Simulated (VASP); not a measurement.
# Si30Ge (a cell with a defect) in VASP: single point with B3LYP

Aim: the single point of Si30Ge (a cell with a defect) with B3LYP.

Everything below comes from runs of VASP 6.6.1. Logs are shortened: lines on timing, memory, paths and dates and some standing lists are left out, and cuts for length are marked.

## (1) The cell of the first run

The cell holds a defect, 31 atoms: a = 9.474 Å, b = 9.474 Å, c = 9.474 Å, α = 109.47°, β = 109.47°, γ = 109.47°.

## (2) Single point, B3LYP, collinear spin

POSCAR

```
Si30Ge
1.0
   -5.4697269702      5.4697269702      5.4697269702
    5.4697269702     -5.4697269702      5.4697269702
    5.4697269702      5.4697269702     -5.4697269702
Si Ge
30 1
Direct
    0.0009256798      0.0043878419      0.2512827815
    0.0009256798      0.2512827815      0.0043878419
    0.0033120715      0.5000000000      0.7496111261
    0.0033120715      0.7496111261      0.5000000000
    0.2506353750      0.0003924164      0.0003924164
    0.2496428984      0.2531050605      0.7487172185
    0.2496428984      0.7487172185      0.2531050605
    0.4965378379     -0.0043878419      0.7468949395
    0.4986733958      0.2483628617      0.5000000000
    0.4986733958      0.5000000000      0.2483628617
    0.4965378379      0.7468949395     -0.0043878419
    0.7502429585     -0.0003924164      0.5000000000
    0.7537009454      0.2503888739      0.2503888739
    0.7502429585      0.5000000000     -0.0003924164
    0.7503105341      0.7516371383      0.7516371383
    0.0011977905      0.0002714356      0.5000000000
    0.0115076334      0.2616978499      0.2616978499
    0.0011977905      0.5000000000      0.0002714356
    0.0000687001      0.7493836062      0.7493836062
    0.2492648528     -0.0013154540      0.2503692988
    0.2492648528      0.2503692988     -0.0013154540
    0.2498097834      0.5000000000      0.7383021501
    0.2498097834      0.7383021501      0.5000000000
    0.5009263549     -0.0002714356     -0.0002714356
    0.4988955540      0.2483152473      0.7496307012
    0.4988955540      0.7496307012      0.2483152473
    0.7505803068      0.0013154540      0.7516847527
    0.7506850939      0.2506163938      0.5000000000
    0.7506850939      0.5000000000      0.2506163938
    0.7505803068      0.7516847527      0.0013154540
    0.4833140105      0.5000000000      0.5000000000
```

INCAR.step1

```
SYSTEM = Si30Ge
PREC     = Accurate       ! precision mode
ENCUT    = 410            ! plane-wave cutoff, eV
EDIFF    = 1E-5           ! SCF threshold, eV
ISMEAR   = -1             ! smearing method
SIGMA    = 0.01           ! smearing width, eV
LREAL    = Auto         
LASPH    = .TRUE.         ! aspherical terms in the spheres
NELM     = 200            ! most SCF steps
ALGO     = Normal         ! electronic algorithm
ISIF     = 2              ! what is computed and relaxed
LWAVE    = .TRUE.         ! write WAVECAR
LCHARG   = .FALSE.        ! write CHGCAR
ISPIN    = 2              ! spin polarisation
MAGMOM   = 0.02 0.02 -0.01 -0.01 0.01 0.02 0.02 0.02 -0.02 -0.02 0.02 0.01 -0.01 0.01 -0.02 0.01 0.18 0.01 -0.02 0.02 0.02 0.18 0.18 0.01 0.02 0.02 0.02 -0.02 -0.02 0.02 -0.21 ! initial moments
LORBIT   = 11             ! projections on sites
NUPDOWN  = 1.0            ! fixed moment
NBANDS   = 92             ! bands
GGA      = PE             ! functional
NELECT   = 135.0        
GGA_COMPAT= .FALSE.
```

INCAR.step2

```
SYSTEM = Si30Ge
PREC     = Accurate       ! precision mode
ENCUT    = 410            ! plane-wave cutoff, eV
EDIFF    = 1E-6           ! SCF threshold, eV
ISMEAR   = -1             ! smearing method
SIGMA    = 0.01           ! smearing width, eV
LREAL    = Auto         
LASPH    = .TRUE.         ! aspherical terms in the spheres
NELM     = 200            ! most SCF steps
ALGO     = Normal         ! electronic algorithm
ISIF     = 2              ! what is computed and relaxed
LWAVE    = .FALSE.        ! write WAVECAR
LCHARG   = .FALSE.        ! write CHGCAR
ISPIN    = 2              ! spin polarisation
MAGMOM   = 0.02 0.02 -0.01 -0.01 0.01 0.02 0.02 0.02 -0.02 -0.02 0.02 0.01 -0.01 0.01 -0.02 0.01 0.18 0.01 -0.02 0.02 0.02 0.18 0.18 0.01 0.02 0.02 0.02 -0.02 -0.02 0.02 -0.21 ! initial moments
LORBIT   = 11             ! projections on sites
NUPDOWN  = 1.0            ! fixed moment
GGA      = B3             ! functional
LHFCALC  = .TRUE.         ! exact exchange
AEXX     = 0.2            ! exact-exchange fraction
AGGAX    = 0.72         
AGGAC    = 0.81         
ALDAC    = 0.19         
PRECFOCK = Fast         
NBANDS   = 92             ! bands
ISTART   = 1            
NELECT   = 135.0        
GGA_COMPAT= .FALSE.
```

KPOINTS

```
Automatic mesh
0
Gamma
  1 1 1
  0.25 0.25 0.25
```

Potentials or basis: VASP PAW PBE potentials, release 64 (Si, Ge_d).

The run is started by

```sh
$ cat potpaw_PBE.64/Si/POTCAR potpaw_PBE.64/Ge_d/POTCAR > POTCAR
$ cp INCAR.step1 INCAR
$ mpirun -np 1 vasp_std > vasp.out
$ cp INCAR.step2 INCAR
$ mpirun -np 1 vasp_std > vasp.out
```

OUTCAR:

```text
SYSTEM = Si30Ge
   PREC = Accurate
   ENCUT = 410
   EDIFF = 1E-6
   ISMEAR = -1
   LREAL = Auto
   LASPH = .TRUE.
   NELM = 200
   ISIF = 2
   ISPIN = 2
   LORBIT = 11
   NUPDOWN = 1.0
   GGA = B3
   LHFCALC = .TRUE.
   AEXX = 0.2
   PRECFOCK = Fast
   ISTART = 1
   NELECT = 135.0

 ion  position               nearest neighbor table
   1  0.001  0.004  0.251-  16 2.37  17 2.37  20 2.37  30 2.38
   2  0.001  0.251  0.004-  18 2.37  17 2.37  21 2.37  27 2.38
   3  0.003  0.500  0.750-  22 2.37  19 2.37  28 2.37  18 2.38
   4  0.003  0.750  0.500-  23 2.37  19 2.37  29 2.37  16 2.38
   5  0.251  0.000  0.000-  24 2.38  19 2.38  21 2.38  20 2.38
   6  0.250  0.253  0.749-  16 2.37  22 2.37  25 2.37  21 2.38
[... 8 lines left out ...]
  15  0.750  0.752  0.752-  27 2.36  30 2.36  19 2.38  31 2.44
  16  0.001  0.000  0.500-   1 2.37   6 2.37  12 2.38   4 2.38
  17  0.012  0.262  0.262-  13 2.37   2 2.37   1 2.37
  18  0.001  0.500  0.000-   2 2.37   7 2.37  14 2.38   3 2.38
  19  0.000  0.749  0.749-   3 2.37   4 2.37   5 2.38  15 2.38
  20  0.249  0.999  0.250-   9 2.36   1 2.37   5 2.38   7 2.38
  21  0.249  0.250  0.999-  10 2.36   2 2.37   5 2.38   6 2.38
  22  0.250  0.500  0.738-   3 2.37   6 2.37  11 2.37
  23  0.250  0.738  0.500-   4 2.37   7 2.37   8 2.37
  24  0.501  1.000  1.000-   8 2.37  11 2.37   5 2.38  13 2.38
  25  0.499  0.248  0.750-   9 2.36   6 2.37  14 2.38   8 2.38
  26  0.499  0.750  0.248-  10 2.36   7 2.37  12 2.38  11 2.38
  27  0.751  0.001  0.752-  15 2.36   8 2.37  12 2.38   2 2.38
  28  0.751  0.251  0.500-   3 2.37  13 2.37  12 2.38   9 2.38
  29  0.751  0.500  0.251-   4 2.37  13 2.37  14 2.38  10 2.38
  30  0.751  0.752  0.001-  15 2.36  11 2.37  14 2.38   1 2.38
  31  0.483  0.500  0.500-   9 2.44  10 2.44  15 2.44

  LATTYP: Found a body centered cubic cell.
 ALAT       =    10.9394539404

  Lattice vectors:

 A1 = (  -5.4697269702,   5.4697269702,   5.4697269702)
 A2 = (   5.4697269702,  -5.4697269702,   5.4697269702)
 A3 = (   5.4697269702,   5.4697269702,  -5.4697269702)

Analysis of symmetry for initial positions (statically):
=====================================================================
 Subroutine PRICEL returns:
 Original cell was already a primitive cell.

 Routine SETGRP: Setting up the symmetry group for a
 body centered cubic supercell.

 Subroutine GETGRP returns: Found  6 space group operations
 (whereof  2 operations were pure point group operations)
 out of a pool of 48 trial point group operations.

The static configuration has the point symmetry C_1h.
 The point group associated with its full space group is C_3v.

Analysis of symmetry for dynamics (positions and initial velocities):
=====================================================================
 Subroutine PRICEL returns:
 Original cell was already a primitive cell.

 Routine SETGRP: Setting up the symmetry group for a
 body centered cubic supercell.

 Subroutine GETGRP returns: Found  6 space group operations
 (whereof  2 operations were pure point group operations)
 out of a pool of 48 trial point group operations.

The dynamic configuration has the point symmetry C_1h.
 The point group associated with its full space group is C_3v.

Analysis of structural, dynamic, and magnetic symmetry:
=====================================================================
 Subroutine PRICEL returns:
 Original cell was already a primitive cell.

 Routine SETGRP: Setting up the symmetry group for a
 body centered cubic supercell.

 Subroutine GETGRP returns: Found  6 space group operations
 (whereof  2 operations were pure point group operations)
 out of a pool of 48 trial point group operations.

The overall configuration has the point symmetry C_1h.
 The point group associated with its full space group is C_3v.

 Subroutine INISYM returns: Found  6 space group operations
 (whereof  2 operations are pure point group operations),
 and found     1 'primitive' translations

[... 138 lines left out ...]
   PSTRESS=    0.0 pullay stress
   NELECT =     135.0000    total number of electrons
   NUPDOWN=       1.0000    fix difference up-down
   EMIN   =  10.00;   EMAX   =-10.00  energy-range for DOS
   EFERMI =   0.00;   METHOD = LEGACY
   ISMEAR =    -1;   SIGMA  =   0.01  broadening in eV -4-tet -1-fermi 0-gaus
   EFERMI_NEDOS =   21; number of points for ismear=-14 and -15
   IALGO  =     38    algorithm
   IMIX   =      1    mixing-type and parameters
     AMIX     =   0.40;   BMIX     =  1.00
     AMIX_MAG =   1.60;   BMIX_MAG =  1.00
  volume/ion in A,a.u.               =      21.12       142.49
  Fermi-wavevector in a.u.,A,eV,Ry     =   0.967239  1.827817 12.728947  0.935551
  Thomas-Fermi vector in A             =   2.097108
   LORBIT       =     11    0 simple, 1 ext, 2 COOP (PROOUT), +10 PAW based schemes
   GGA     = B3    functional components
   LHFCALC =     T    Hartree Fock is set to
   PRECFOCK=fast      Normal, Fast or Accurate (Low or Medium for compatibility)
   ENCUT4O =  -1.0   cutoff for four orbital integrals eV
   NKREDX  =     1    reduce k-point grid by
   NKREDY  =     1    reduce k-point grid by
   NKREDZ  =     1    reduce k-point grid by
   AEXX    =    0.2000 exact exchange contribution
   HFSCREEN=    0.0000 screening length (either q_TF or 0.3 A-1)
   HFSCREENC=   0.0000 screening length for correlation (either q_TF or 0.3 A-1)
   ENCUTFOCK=  -1.0 apply spherical cutoff to Coloumb kernel
   IVDW    =     0    specifies the selected vdW correction
   LEPSILON=     F    determine dielectric tensor
   LRPA    =     F    only Hartree local field effects (RPA)
 spin polarized calculation
  energy-cutoff  :      410.00
  volume of cell :      654.57
 maximum number of plane-waves:     12328
 NGX is ok and might be reduce to    64
  NGX = 32; NGY = 32; NGZ = 32

 number of electron     135.0000010 magnetization       1.0000000

 Free energy of the ion-electron system (eV)
  ---------------------------------------------------
  ext. energy  EPLUGINS =         0.00000000
  ---------------------------------------------------
  free energy    TOTEN  =      -172.08713280 eV

  energy without entropy =     -172.08713280  energy(sigma->0) =     -172.08713280

 E-fermi :   5.7731     XC(G=0):  -7.2903

 val. band max:        5.4476911380   @ k =   0.2500   0.2500   0.2500
 cond. band min:       6.6214029082   @ k =   0.2500   0.2500   0.2500
 fundamental gap:      1.1737117702
 Fermi energy:         5.6566204169

 spin component 1

 k-point     1 :       0.2500    0.2500    0.2500
  band No.  band energies     occupation
      1     -21.4706      1.00000
      2     -21.4706      1.00000
      3     -21.4608      1.00000
      4     -21.4400      1.00000
      5     -21.4400      1.00000
      6      -7.0791      1.00000
[... 71 lines left out ...]
     78       7.9686      0.00000
     79       8.0398      0.00000
 Fermi energy:         5.7731361621

 spin component 2

 k-point     1 :       0.2500    0.2500    0.2500
  band No.  band energies     occupation
      1     -21.5412      1.00000
      2     -21.5313      1.00000
      3     -21.5313      1.00000
      4     -21.4672      1.00000
      5     -21.4672      1.00000
      6      -7.0932      1.00000
[... 71 lines left out ...]
     78       7.9931      0.00000
     79       8.0436      0.00000
 [bands above 79 left out]

------------------------ aborting loop because EDIFF is reached ----------------------------------------

  FORCE on cell =-STRESS in cart. coord.  units (eV):
  Direction    XX          YY          ZZ          XY          YZ          ZX
  --------------------------------------------------------------------------------------
  -------------------------------------------------------------------------------------
  Total       10.2430253     10.2430253     10.2430253      0.4525396     -0.4525396      0.4525396
  in kB       25.0715907     25.0715907     25.0715907      1.1076696     -1.1076696      1.1076696
  external PRESSURE =      25.0715907 kB  Pullay stress =       0.0000000 kB

 VOLUME and BASIS-vectors are now :
 -----------------------------------------------------------------------------
  energy-cutoff  :      410.00
  volume of cell :      654.57
      direct lattice vectors                 reciprocal lattice vectors
    -5.469726970  5.469726970  5.469726970     0.000000000  0.091412241  0.091412241
     5.469726970 -5.469726970  5.469726970     0.091412241  0.000000000  0.091412241
     5.469726970  5.469726970 -5.469726970     0.091412241  0.091412241  0.000000000

 POSITION                                       TOTAL-FORCE (eV/Angst)
 -----------------------------------------------------------------------------------
      1.39339      1.35551     -1.34538        -0.003252      0.029252     -0.005162
      1.39339     -1.34538      1.35551        -0.003252     -0.005162      0.029252
      6.81692      1.38342     -1.34719         0.005898     -0.017092     -0.005898
      6.81692     -1.34719      1.38342         0.005898     -0.005898     -0.017092
     -1.36661      1.37091      1.37091         0.002713     -0.005843     -0.005843
      4.11422      4.07634     -1.34538        -0.029252      0.003252     -0.005162
[... 23 lines left out ...]
      0.01324      0.00115      8.20978        -0.001306     -0.005670     -0.003392
      2.82613      2.64360      2.64360        -0.153105      0.153105      0.153105
 -----------------------------------------------------------------------------------
    total drift:                                0.004729     -0.004811     -0.004983

  FREE ENERGIE OF THE ION-ELECTRON SYSTEM (eV)
  ---------------------------------------------------
  free  energy   TOTEN  =      -172.0871328008 eV

  energy  without entropy=     -172.0871328008  energy(sigma->0) =     -172.08713280

 total charge

# of ion       s       p       d       tot
------------------------------------------
    1        0.754   0.960   0.000   1.714
    2        0.754   0.960   0.000   1.714
    3        0.754   0.959   0.000   1.713
    4        0.754   0.959   0.000   1.713
    5        0.755   0.963   0.000   1.718
    6        0.754   0.960   0.000   1.714
[... 23 lines left out ...]
   30        0.755   0.964   0.000   1.718
   31        1.163   1.201  10.013  12.377
--------------------------------------------------
tot         23.938  29.784  10.013  63.734

 magnetization (x)

# of ion       s       p       d       tot
------------------------------------------
    1        0.001   0.013   0.000   0.014
    2        0.001   0.013   0.000   0.014
    3       -0.001  -0.007   0.000  -0.008
    4       -0.001  -0.007   0.000  -0.008
    5        0.001   0.006   0.000   0.008
    6        0.001   0.013   0.000   0.014
[... 23 lines left out ...]
   30        0.002   0.014   0.000   0.016
   31       -0.064  -0.194   0.005  -0.253
--------------------------------------------------
tot          0.070   0.281   0.005   0.357
```

Wall time 15 min (1 thread of Intel Xeon 8259CL, shared host); peak memory 0.82 GiB.

Results:

- Free energy: -172.0871 eV
- Largest force: 0.265 eV/Å
- Net moment: 1.00 μB per cell
- Site moments: Si +0.01, -0.01, +0.00, +0.17, +0.02 (each value once); Ge -0.25 μB
- Valence electrons inside the program's atomic spheres: Si 1.71, 1.72, 1.68 (each value once); Ge 12.38

Forces on the atoms (eV/Å):
```
Si  -0.003  0.029 -0.005
Si  -0.003 -0.005  0.029
Si   0.006 -0.017 -0.006
Si   0.006 -0.006 -0.017
Si   0.003 -0.006 -0.006
Si  -0.029  0.003 -0.005
Si  -0.029 -0.005  0.003
Si   0.005  0.029  0.003
Si   0.007 -0.007 -0.031
Si   0.007 -0.031 -0.007
Si   0.005  0.003  0.029
Si   0.006 -0.006 -0.003
Si   0.017 -0.006 -0.006
Si   0.006 -0.003 -0.006
Si   0.031 -0.007 -0.007
Si   0.006 -0.006  0.003
Si  -0.066 -0.078 -0.078
Si   0.006  0.003 -0.006
Si  -0.008 -0.006 -0.006
Si   0.006 -0.003  0.001
Si   0.006  0.001 -0.003
Si   0.078  0.066 -0.078
Si   0.078 -0.078  0.066
Si  -0.003 -0.006 -0.006
Si   0.003 -0.006  0.001
Si   0.003  0.001 -0.006
Si  -0.001 -0.003 -0.006
Si   0.006 -0.006  0.008
Si   0.006  0.008 -0.006
Si  -0.001 -0.006 -0.003
Ge  -0.153  0.153  0.153
```

Caveat: the k points lie up to 0.81 Å⁻¹ apart, too coarse for converged energies, forces and pressures; the cell carries a net charge on a neutralising background, which shifts energy and pressure; the cell is charged against a uniform background, so pressure and absolute levels hang on convention; the PAW data sets were made with another functional, which shifts forces and pressure a little; the total moment is fixed, so each spin has its own Fermi level and the state may be an excited one.
